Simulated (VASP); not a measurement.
# NbIn31O48 (a cell with a defect) in VASP: single point with r2SCAN

Aim: the single point of NbIn31O48 (a cell with a defect) with r2SCAN.

Program: VASP 6.6.1. These are calculated values, not measurements. Logs are shortened: lines on timing, memory, paths and dates and some standing lists are left out, and cuts for length are marked.

## (1) The cell of the first run

The cell holds a defect, 80 atoms: a = 10.289 Å, b = 10.289 Å, c = 10.289 Å, α = 90.00°, β = 90.00°, γ = 90.00°.

## (2) Single point, r2SCAN

Input file POSCAR:

```
NbIn31O48
1.0
   10.2885650289      0.0000000000      0.0000000000
    0.0000000000     10.2885650289      0.0000000000
    0.0000000000      0.0000000000     10.2885650289
In Nb O
31 1 48
Direct
   -0.0019029567      0.7523551887      0.5309556906
    0.5005071707      0.2501400255      0.0339537806
   -0.0039633088      0.2461272184      0.4688047639
    0.5010109735      0.7516232152      0.9670746610
    0.2459483835      0.7532884810      0.2505460236
    0.7482498878      0.2494375366      0.7516045115
    0.2482519124      0.2481570747      0.7528658217
    0.7472257797      0.7511216156      0.2488041428
    0.0314847143      0.5018475554      0.2467136193
    0.5349142300      0.0013781163      0.7514576899
    0.4665384552     -0.0007012678      0.2491101030
    0.9642331864      0.4968673708      0.7500351642
   -0.0015524136      0.7516483796      0.0337731783
    0.5034864416      0.2461042942      0.5320403139
   -0.0010048757      0.2501556271      0.9668820611
    0.5014090483      0.7523819622      0.4699377448
    0.2497658610      0.0342882776      0.5004410222
    0.7497272337      0.5337837242      0.0004127655
    0.0329610999     -0.0006733513      0.7517186313
    0.5352582174      0.4968423155      0.2508242333
    0.2535155040      0.7533004367      0.7503323660
    0.7512613496      0.2494308290      0.2492316565
    0.2512507167      0.2481225100      0.2479600394
    0.7522472706      0.7511263434      0.7520635019
    0.4679863718      0.5018373214      0.7540937036
    0.9645762540      0.0013756115      0.2494066958
    0.2497585197      0.4677881435      0.0004239647
    0.7497629079      0.9651563491      0.5004466425
    0.2497454786      0.9658156765      0.0004203153
    0.7497432764      0.4662890426      0.5004430934
    0.7497512959      0.0347414111      0.0004103959
    0.2497391848      0.5297503746      0.5004163826
    0.3891328437      0.1538675575      0.3825463619
    0.8930563441      0.6532353623      0.8809693951
    0.1661868102      0.3919786052      0.4011861077
    0.6551636408      0.8828559037      0.8907841718
    0.3445974865      0.6188397833      0.8878371186
    0.8442502450      0.1163621019      0.3899839156
    0.1103863827      0.1538839296      0.6182983477
    0.6064191080      0.6532203191      0.1198902571
    0.3459919258      0.1173513888      0.1094459838
    0.8512916642      0.6167335454      0.6101444596
    0.3862431156      0.6496960563      0.6137823477
    0.8903318104      0.1556650429      0.1179322213
    0.1168334673      0.1153390502      0.3463244985
    0.6190776433      0.6115473920      0.8463471917
    0.3677472693      0.5941943839      0.3635995133
    0.8820122534      0.1101350733      0.8456315005
    0.3834373250      0.8915720445      0.8454551548
    0.8891624979      0.3890864611      0.3474153799
    0.3880720486      0.8431926150      0.1193190049
    0.8860747350      0.3442040063      0.6178497894
    0.1166577046      0.3913100523      0.8454510283
    0.6160857267      0.8891490766      0.3468170955
    0.1160451637      0.8915626675      0.1554146368
    0.6103473052      0.3890655460      0.6534281751
    0.1132258367      0.6496485180      0.3870490348
    0.6091838600      0.1556676770      0.8829167404
    0.1114014245      0.8432285078      0.8815420789
    0.6134469427      0.3441790381      0.3829935806
    0.3448431887      0.8784727120      0.3908585142
    0.8440779290      0.3821417704      0.8899603537
    0.3333393278      0.3920672818      0.5997581329
    0.8443171374      0.8828606794      0.1100814445
    0.1548879843      0.6188434688      0.1130000514
    0.6552648281      0.1163631357      0.6108685816
    0.1316895569      0.5942469785      0.6372481832
    0.6174888107      0.1101159394      0.1552115292
    0.3881393475      0.3467226871      0.8798785518
    0.8890109599      0.8443490372      0.3807663151
    0.1546539554      0.8784924967      0.6099868482
    0.6554180417      0.3821296443      0.1108904207
    0.1535022001      0.1173729758      0.8914097543
    0.6481560256      0.6167181976      0.3907187806
    0.3826927943      0.1153431702      0.6545359700
    0.8803921027      0.6115464104      0.1544931895
    0.3828516583      0.3912873502      0.1554160030
    0.8834138748      0.8891469646      0.6540530904
    0.1113593639      0.3467352771      0.1209996430
    0.6104951574      0.8443839953      0.6200967054
```

Input file INCAR.step1:

```
PREC = Accurate
ENCUT = 580
ISMEAR = -1
SIGMA = 0.01
LREAL = Auto
LASPH = T
NELM = 120
NELECT = 702.0
NBANDS = 398
GGA = PE
ALGO = Normal
EDIFF = 1E-5
LWAVE = T
LCHARG = F
GGA_COMPAT = F
NCORE = 4
```

Input file INCAR.step2:

```
PREC = Accurate
ENCUT = 580
EDIFF = 1E-6
ISMEAR = -1
SIGMA = 0.01
LREAL = Auto
LASPH = T
NELM = 120
ALGO = Normal
ISIF = 2
LWAVE = F
LCHARG = F
METAGGA = R2SCAN
LMIXTAU = T
NELECT = 702.0
NBANDS = 398
ISTART = 1
GGA_COMPAT = F
NCORE = 4
```

Input file KPOINTS:

```
regular mesh
0
Gamma
  1 1 1
```

Potentials or basis: VASP PAW PBE potentials, release 64 (In_d, Nb_sv, O).

Command:

```console
> cat potpaw_PBE.64/In_d/POTCAR potpaw_PBE.64/Nb_sv/POTCAR potpaw_PBE.64/O/POTCAR > POTCAR
> cp INCAR.step1 INCAR
> mpirun -np 4 vasp_gam > vasp.out
> cp INCAR.step2 INCAR
> mpirun -np 4 vasp_gam > vasp.out
```

OUTCAR:

```text
PREC = Accurate
   ENCUT = 580
   EDIFF = 1E-6
   ISMEAR = -1
   LREAL = Auto
   LASPH = T
   NELM = 120
   ISIF = 2
   METAGGA = R2SCAN
   NELECT = 702.0
   ISTART = 1

 ion  position               nearest neighbor table
   1  0.998  0.752  0.531-  70 2.13  57 2.17  42 2.21  71 2.22  78 2.23  67 2.39  28 3.38  24 3.40
                            19 3.43  21 3.46  32 3.47  12 3.48   5 3.85  26 3.88   8 3.88  17 3.90
   2  0.501  0.250  0.034-  58 2.15  69 2.20  41 2.24  72 2.24  68 2.25  77 2.27  23 3.38  20 3.40
                            22 3.40  31 3.41  11 3.42  27 3.43   6 3.86   7 3.89  25 3.89  10 3.89
   3  0.996  0.246  0.469-  52 2.16  39 2.16  38 2.21  50 2.22  45 2.22  35 2.41  22 3.38  26 3.40
                            30 3.41  17 3.42  23 3.47   9 3.50  28 3.86   6 3.87  19 3.88  12 3.89
   4  0.501  0.752  0.967-  40 2.16  51 2.17  36 2.23  46 2.26  49 2.26  37 2.26  21 3.38  25 3.39
                            24 3.40  10 3.41  29 3.41  18 3.42   8 3.85  11 3.88  31 3.89  27 3.92
   5  0.246  0.753  0.251-  55 2.18  61 2.19  65 2.19  51 2.19  57 2.23  47 2.37  29 3.38  13 3.39
                            11 3.40   9 3.40  32 3.45  16 3.46   1 3.85  26 3.86  17 3.87  27 3.91
   6  0.748  0.249  0.752-  58 2.19  52 2.20  62 2.21  48 2.21  66 2.21  56 2.26  10 3.37  12 3.38
                            31 3.38  14 3.38  15 3.40  30 3.41   2 3.86   3 3.87  25 3.88  18 3.89
   7  0.248  0.248  0.753-  73 2.19  75 2.19  69 2.19  39 2.21  53 2.22  63 2.33  15 3.38  19 3.39
                            17 3.40  27 3.40  25 3.45  14 3.47  29 3.86  12 3.88   2 3.89  10 3.89
   8  0.747  0.751  0.249-  54 2.20  64 2.21  40 2.21  76 2.21  70 2.21  74 2.25  18 3.40  28 3.40
                            16 3.40  13 3.40  20 3.41  26 3.41   4 3.85  11 3.85  31 3.88   1 3.88
   9  0.031  0.502  0.247-  50 2.14  76 2.14  79 2.21  65 2.23  57 2.26  35 2.39  13 3.39   5 3.40
[... 31 lines left out ...]
  25  0.468  0.502  0.754-  56 2.14  46 2.14  69 2.21  37 2.23  43 2.26  63 2.39   4 3.39  21 3.40
                            27 3.40   7 3.45  32 3.45  14 3.50  18 3.86   6 3.88   2 3.89  24 3.89
  26  0.965  0.001  0.249-  55 2.15  45 2.20  44 2.22  38 2.24  70 2.25  64 2.25  22 3.37   3 3.40
                            31 3.40   8 3.41  13 3.41  28 3.42   5 3.86   1 3.88  15 3.89  23 3.89
  27  0.250  0.468  0.000-  37 2.17  65 2.17  53 2.24  77 2.24  69 2.26  79 2.26  25 3.40   9 3.40
                             7 3.40  23 3.41   2 3.43  15 3.43  21 3.91   5 3.91   4 3.92  13 3.92
  28  0.750  0.965  0.500-  66 2.16  38 2.16  78 2.24  54 2.24  80 2.26  70 2.26  16 3.38   1 3.38
                            24 3.40   8 3.40  26 3.42  10 3.42  14 3.86   3 3.86   6 3.90  22 3.90
  29  0.250  0.966  0.000-  41 2.16  73 2.16  49 2.24  55 2.24  59 2.26  51 2.26  21 3.38   5 3.38
                            11 3.41  19 3.41   4 3.41  13 3.41  23 3.86   7 3.86  10 3.91  26 3.91
  30  0.750  0.466  0.500-  42 2.18  74 2.18  52 2.24  60 2.24  56 2.27  50 2.27  12 3.40  20 3.40
                             6 3.41  14 3.41   3 3.41  22 3.41   1 3.91  16 3.91  24 3.91   8 3.91
  31  0.750  0.035  0.000-  36 2.16  64 2.16  48 2.23  68 2.23  58 2.26  44 2.26   6 3.38  22 3.38
                            10 3.40  26 3.40   2 3.41  15 3.41  24 3.88   8 3.88  13 3.89   4 3.89
  32  0.250  0.530  0.500-  35 1.95  63 1.95  47 1.97  67 1.97  57 2.20  43 2.20   5 3.45  21 3.45
                            25 3.45   9 3.46   1 3.47  16 3.47
  33  0.389  0.154  0.383-  14 2.16  23 2.21  17 2.25  11 2.25
  34  0.893  0.653  0.881-  13 2.16  24 2.21  12 2.22  18 2.28
  35  0.166  0.392  0.401-  32 1.95  23 2.33   9 2.39   3 2.41
  36  0.655  0.883  0.891-  31 2.16  24 2.21   4 2.23  10 2.25
  37  0.345  0.619  0.888-  27 2.17  21 2.19  25 2.23   4 2.26
  38  0.844  0.116  0.390-  28 2.16   3 2.21  22 2.21  26 2.24
[... 40 lines left out ...]
  79  0.111  0.347  0.121-  23 2.19  15 2.20   9 2.21  27 2.26
  80  0.610  0.844  0.620-  16 2.13  24 2.21  10 2.25  28 2.26

  LATTYP: Found a simple cubic cell.
 ALAT       =    10.2885650289

  Lattice vectors:

 A1 = (  10.2885650289,   0.0000000000,   0.0000000000)
 A2 = (   0.0000000000,  10.2885650289,   0.0000000000)
 A3 = (   0.0000000000,   0.0000000000,  10.2885650289)

Analysis of symmetry for initial positions (statically):
=====================================================================
 Subroutine PRICEL returns:
 Original cell was already a primitive cell.

 Routine SETGRP: Setting up the symmetry group for a
 simple cubic supercell.

[... 239 lines left out ...]
   NGXF,Y,Z  is equivalent  to a cutoff of  27.15, 27.15, 27.15 a.u.
 SYSTEM =  unknown system
   PREC   = accura    normal or accurate (medium, high low for compatibility)
   ISTART =      1    job   : 0-new  1-cont  2-samecut
   ICHARG =      0    charge: 1-file 2-atom 10-const
   ISPIN  =      1    spin polarized calculation?
   LNONCOLLINEAR =      F non collinear calculations
   LSORBIT =      F    spin-orbit coupling
   LASPH  =      T    aspherical Exc in radial PAW
   ENCUT  =  580.0 eV  42.63 Ry    6.53 a.u.  20.20 20.20 20.20*2*pi/ulx,y,z
   NELM   =    120;   NELMIN=  2; NELMDL=  0     # of ELM steps
   EDIFF  = 0.1E-05   stopping-criterion for ELM
   LREAL  =      T    real-space projection
   EDIFFG = 0.1E-04   stopping-criterion for IOM
   NSW    =      0    number of steps for IOM
   IBRION =     -1    ionic relax: 0-MD 1-quasi-New 2-CG
   NFREE  =      0    steps in history (QN), initial steepest desc. (CG)
   ISIF   =      2    stress and relaxation
   ISYM   =      2    0-nonsym 1-usesym 2-fastsym
   POTIM  = 0.5000    time-step for ionic-motion
   TEBEG  =    0.0;   TEEND  =   0.0 temperature during run
   PSTRESS=    0.0 pullay stress
   NELECT =     702.0000    total number of electrons
   NUPDOWN=      -1.0000    fix difference up-down
   EMIN   =  10.00;   EMAX   =-10.00  energy-range for DOS
   EFERMI =   0.00;   METHOD = LEGACY
   ISMEAR =    -1;   SIGMA  =   0.01  broadening in eV -4-tet -1-fermi 0-gaus
   EFERMI_NEDOS =   21; number of points for ismear=-14 and -15
   IALGO  =     38    algorithm
   IMIX   =      4    mixing-type and parameters
     AMIX     =   0.40;   BMIX     =  1.00
     AMIX_MAG =   1.60;   BMIX_MAG =  1.00
  volume/ion in A,a.u.               =      13.61        91.87
  Fermi-wavevector in a.u.,A,eV,Ry     =   1.414162  2.672378 27.209655  1.999853
  Thomas-Fermi vector in A             =   2.535732
   LORBIT       =      0    0 simple, 1 ext, 2 COOP (PROOUT), +10 PAW based schemes
   METAGGA = R2SCAN    functional components
   LHFCALC =     F    Hartree Fock is set to
   AEXX    =    0.0000 exact exchange contribution
   IVDW    =     0    specifies the selected vdW correction
   LEPSILON=     F    determine dielectric tensor
   LRPA    =     F    only Hartree local field effects (RPA)
 non-spin polarized calculation
  energy-cutoff  :      580.00
  volume of cell :     1089.09
 maximum number of plane-waves:     17253
 NGX is ok and might be reduce to    84
   NGX = 41   NGY = 41   NGZ = 41

 number of electron     701.9999968 magnetization

 Free energy of the ion-electron system (eV)
  ---------------------------------------------------
  ext. energy  EPLUGINS =         0.00000000
  ---------------------------------------------------
  free energy    TOTEN  =     -1174.69242620 eV

  energy without entropy =    -1174.69242620  energy(sigma->0) =    -1174.69242620

 E-fermi :   5.0443     XC(G=0): -11.4229

 val. band max:        4.6202518908   @ k =   0.0000   0.0000   0.0000
 cond. band min:       6.1053499340   @ k =   0.0000   0.0000   0.0000
 fundamental gap:      1.4850980431
 Fermi energy:         5.0442508825

 k-point     1 :       0.0000    0.0000    0.0000
  band No.  band energies     occupation
      1     -52.2438      2.00000
      2     -27.6598      2.00000
      3     -27.6515      2.00000
      4     -27.5979      2.00000
      5     -13.9036      2.00000
      6     -13.5978      2.00000
[... 355 lines left out ...]
    362      10.1380      0.00000
    363      10.1731      0.00000
 [bands above 363 left out]

------------------------ aborting loop because EDIFF is reached ----------------------------------------

  FORCE on cell =-STRESS in cart. coord.  units (eV):
  Direction    XX          YY          ZZ          XY          YZ          ZX
  --------------------------------------------------------------------------------------
  -------------------------------------------------------------------------------------
  Total      -62.5599348    -62.7756916    -62.3303435      0.0028042     -0.0160256      0.8319224
  in kB      -92.0327605    -92.3501634    -91.6950058      0.0041254     -0.0235755      1.2238522
  external PRESSURE =     -92.0259766 kB  Pullay stress =       0.0000000 kB

 VOLUME and BASIS-vectors are now :
 -----------------------------------------------------------------------------
  energy-cutoff  :      580.00
  volume of cell :     1089.09
      direct lattice vectors                 reciprocal lattice vectors
    10.288565029  0.000000000  0.000000000     0.097195284  0.000000000  0.000000000
     0.000000000 10.288565029  0.000000000     0.000000000  0.097195284  0.000000000
     0.000000000  0.000000000 10.288565029     0.000000000  0.000000000  0.097195284

 POSITION                                       TOTAL-FORCE (eV/Angst)
 -----------------------------------------------------------------------------------
     10.26899      7.74066      5.46277        -0.041276      0.022704      0.004489
      5.14950      2.57358      0.34934         0.011765     -0.016076      0.003502
     10.24779      2.53230      4.82333        -0.034107     -0.025930      0.009573
      5.15468      7.73312      9.94981         0.011447      0.009024      0.002726
      2.53046      7.75026      2.57776        -0.004334      0.027242     -0.037128
      7.69842      2.56635      7.73293         0.005707     -0.016747      0.003985
[... 72 lines left out ...]
      1.14573      3.56741      1.24491         0.037287      0.030374      0.004923
      6.28112      8.68750      6.37991         0.020743      0.008947     -0.016349
 -----------------------------------------------------------------------------------
    total drift:                               -0.013421      0.003283      0.001686

  FREE ENERGIE OF THE ION-ELECTRON SYSTEM (eV)
  ---------------------------------------------------
  free  energy   TOTEN  =     -1174.6924262039 eV

  energy  without entropy=    -1174.6924262039  energy(sigma->0) =    -1174.69242620
```

It took 18 min on 4 MPI ranks of Intel Xeon Platinum 8259CL at 2.50GHz (Skylake/Cascade Lake), shared host; peak memory 0.47 GiB.

Results:

* Free energy: -1174.6924 eV
* Largest force: 0.071 eV/Å

Forces on the atoms (eV/Å):
```
In  -0.041  0.023  0.004
In   0.012 -0.016  0.004
In  -0.034 -0.026  0.010
In   0.011  0.009  0.003
In  -0.004  0.027 -0.037
In   0.006 -0.017  0.004
In  -0.009 -0.023  0.026
In   0.010  0.013 -0.007
In  -0.023 -0.005 -0.024
In   0.022  0.001  0.014
In   0.021  0.008 -0.011
In  -0.028 -0.019  0.017
In  -0.007  0.010  0.000
In   0.033 -0.026 -0.013
In  -0.014 -0.017 -0.004
In   0.043  0.018 -0.012
In  -0.002  0.018 -0.004
In   0.002 -0.008  0.000
In  -0.020  0.006  0.011
In   0.032 -0.024 -0.018
In   0.003  0.024  0.043
In  -0.009 -0.014 -0.005
In   0.006 -0.022 -0.021
In  -0.011  0.014  0.003
In   0.020 -0.005  0.028
In  -0.021 -0.002 -0.014
In  -0.005 -0.017  0.003
In   0.002  0.020 -0.001
In  -0.001  0.013  0.001
In   0.001 -0.017 -0.006
In   0.003 -0.003  0.003
Nb  -0.001  0.016 -0.002
O   -0.035 -0.017  0.018
O   -0.030 -0.018  0.006
O   -0.026  0.045 -0.046
O   -0.023  0.009 -0.033
O    0.017 -0.013 -0.050
O    0.029 -0.012 -0.034
O    0.035 -0.017 -0.016
O    0.029 -0.019 -0.006
O    0.018 -0.017  0.038
O    0.036 -0.015  0.021
O   -0.058 -0.034 -0.021
O   -0.029 -0.012 -0.013
O   -0.002  0.050  0.025
O   -0.018  0.023  0.017
O    0.000  0.042  0.033
O    0.018  0.029  0.021
O    0.012 -0.041  0.013
O    0.022 -0.023  0.017
O   -0.035  0.021 -0.010
O   -0.028  0.028 -0.013
O   -0.014 -0.029  0.011
O   -0.016 -0.038  0.021
O   -0.009 -0.040 -0.014
O   -0.023 -0.022 -0.015
O    0.058 -0.034  0.024
O    0.028 -0.012  0.012
O    0.035  0.018  0.009
O    0.028  0.031  0.014
O    0.013 -0.009 -0.029
O    0.021  0.013 -0.030
O    0.027  0.040  0.045
O    0.023  0.009  0.031
O   -0.016 -0.015  0.049
O   -0.029 -0.012  0.035
O    0.002  0.040 -0.031
O   -0.017  0.030 -0.021
O   -0.037  0.031 -0.008
O   -0.021  0.009  0.018
O   -0.012 -0.008  0.031
O   -0.022  0.013  0.030
O   -0.018 -0.017 -0.041
O   -0.036 -0.016 -0.019
O    0.002  0.052 -0.026
O    0.017  0.024 -0.018
O    0.014 -0.029 -0.010
O    0.017 -0.039 -0.020
O    0.037  0.030  0.005
O    0.021  0.009 -0.016
```

Levels at points of the mesh, in eV from the Fermi level:
| k point | band 348 | band 349 | band 350 | band 351 | band 352 | band 353 | band 354 | band 355 |
| --- | --- | --- | --- | --- | --- | --- | --- | --- |
| (0.00, 0.00, 0.00) | -0.61 | -0.48 | -0.44 | -0.42 | 1.06 | 2.95 | 2.99 | 3.65 |

Caveat: the k points lie up to 0.61 Å⁻¹ apart; the cell carries a net charge on a neutralising background, which shifts energy and pressure; the cell is charged against a uniform background, so pressure and absolute levels hang on convention; the PAW data sets were made with another functional, which shifts forces and pressure a little; spin-orbit coupling is left out, which moves the levels of the heavy elements.
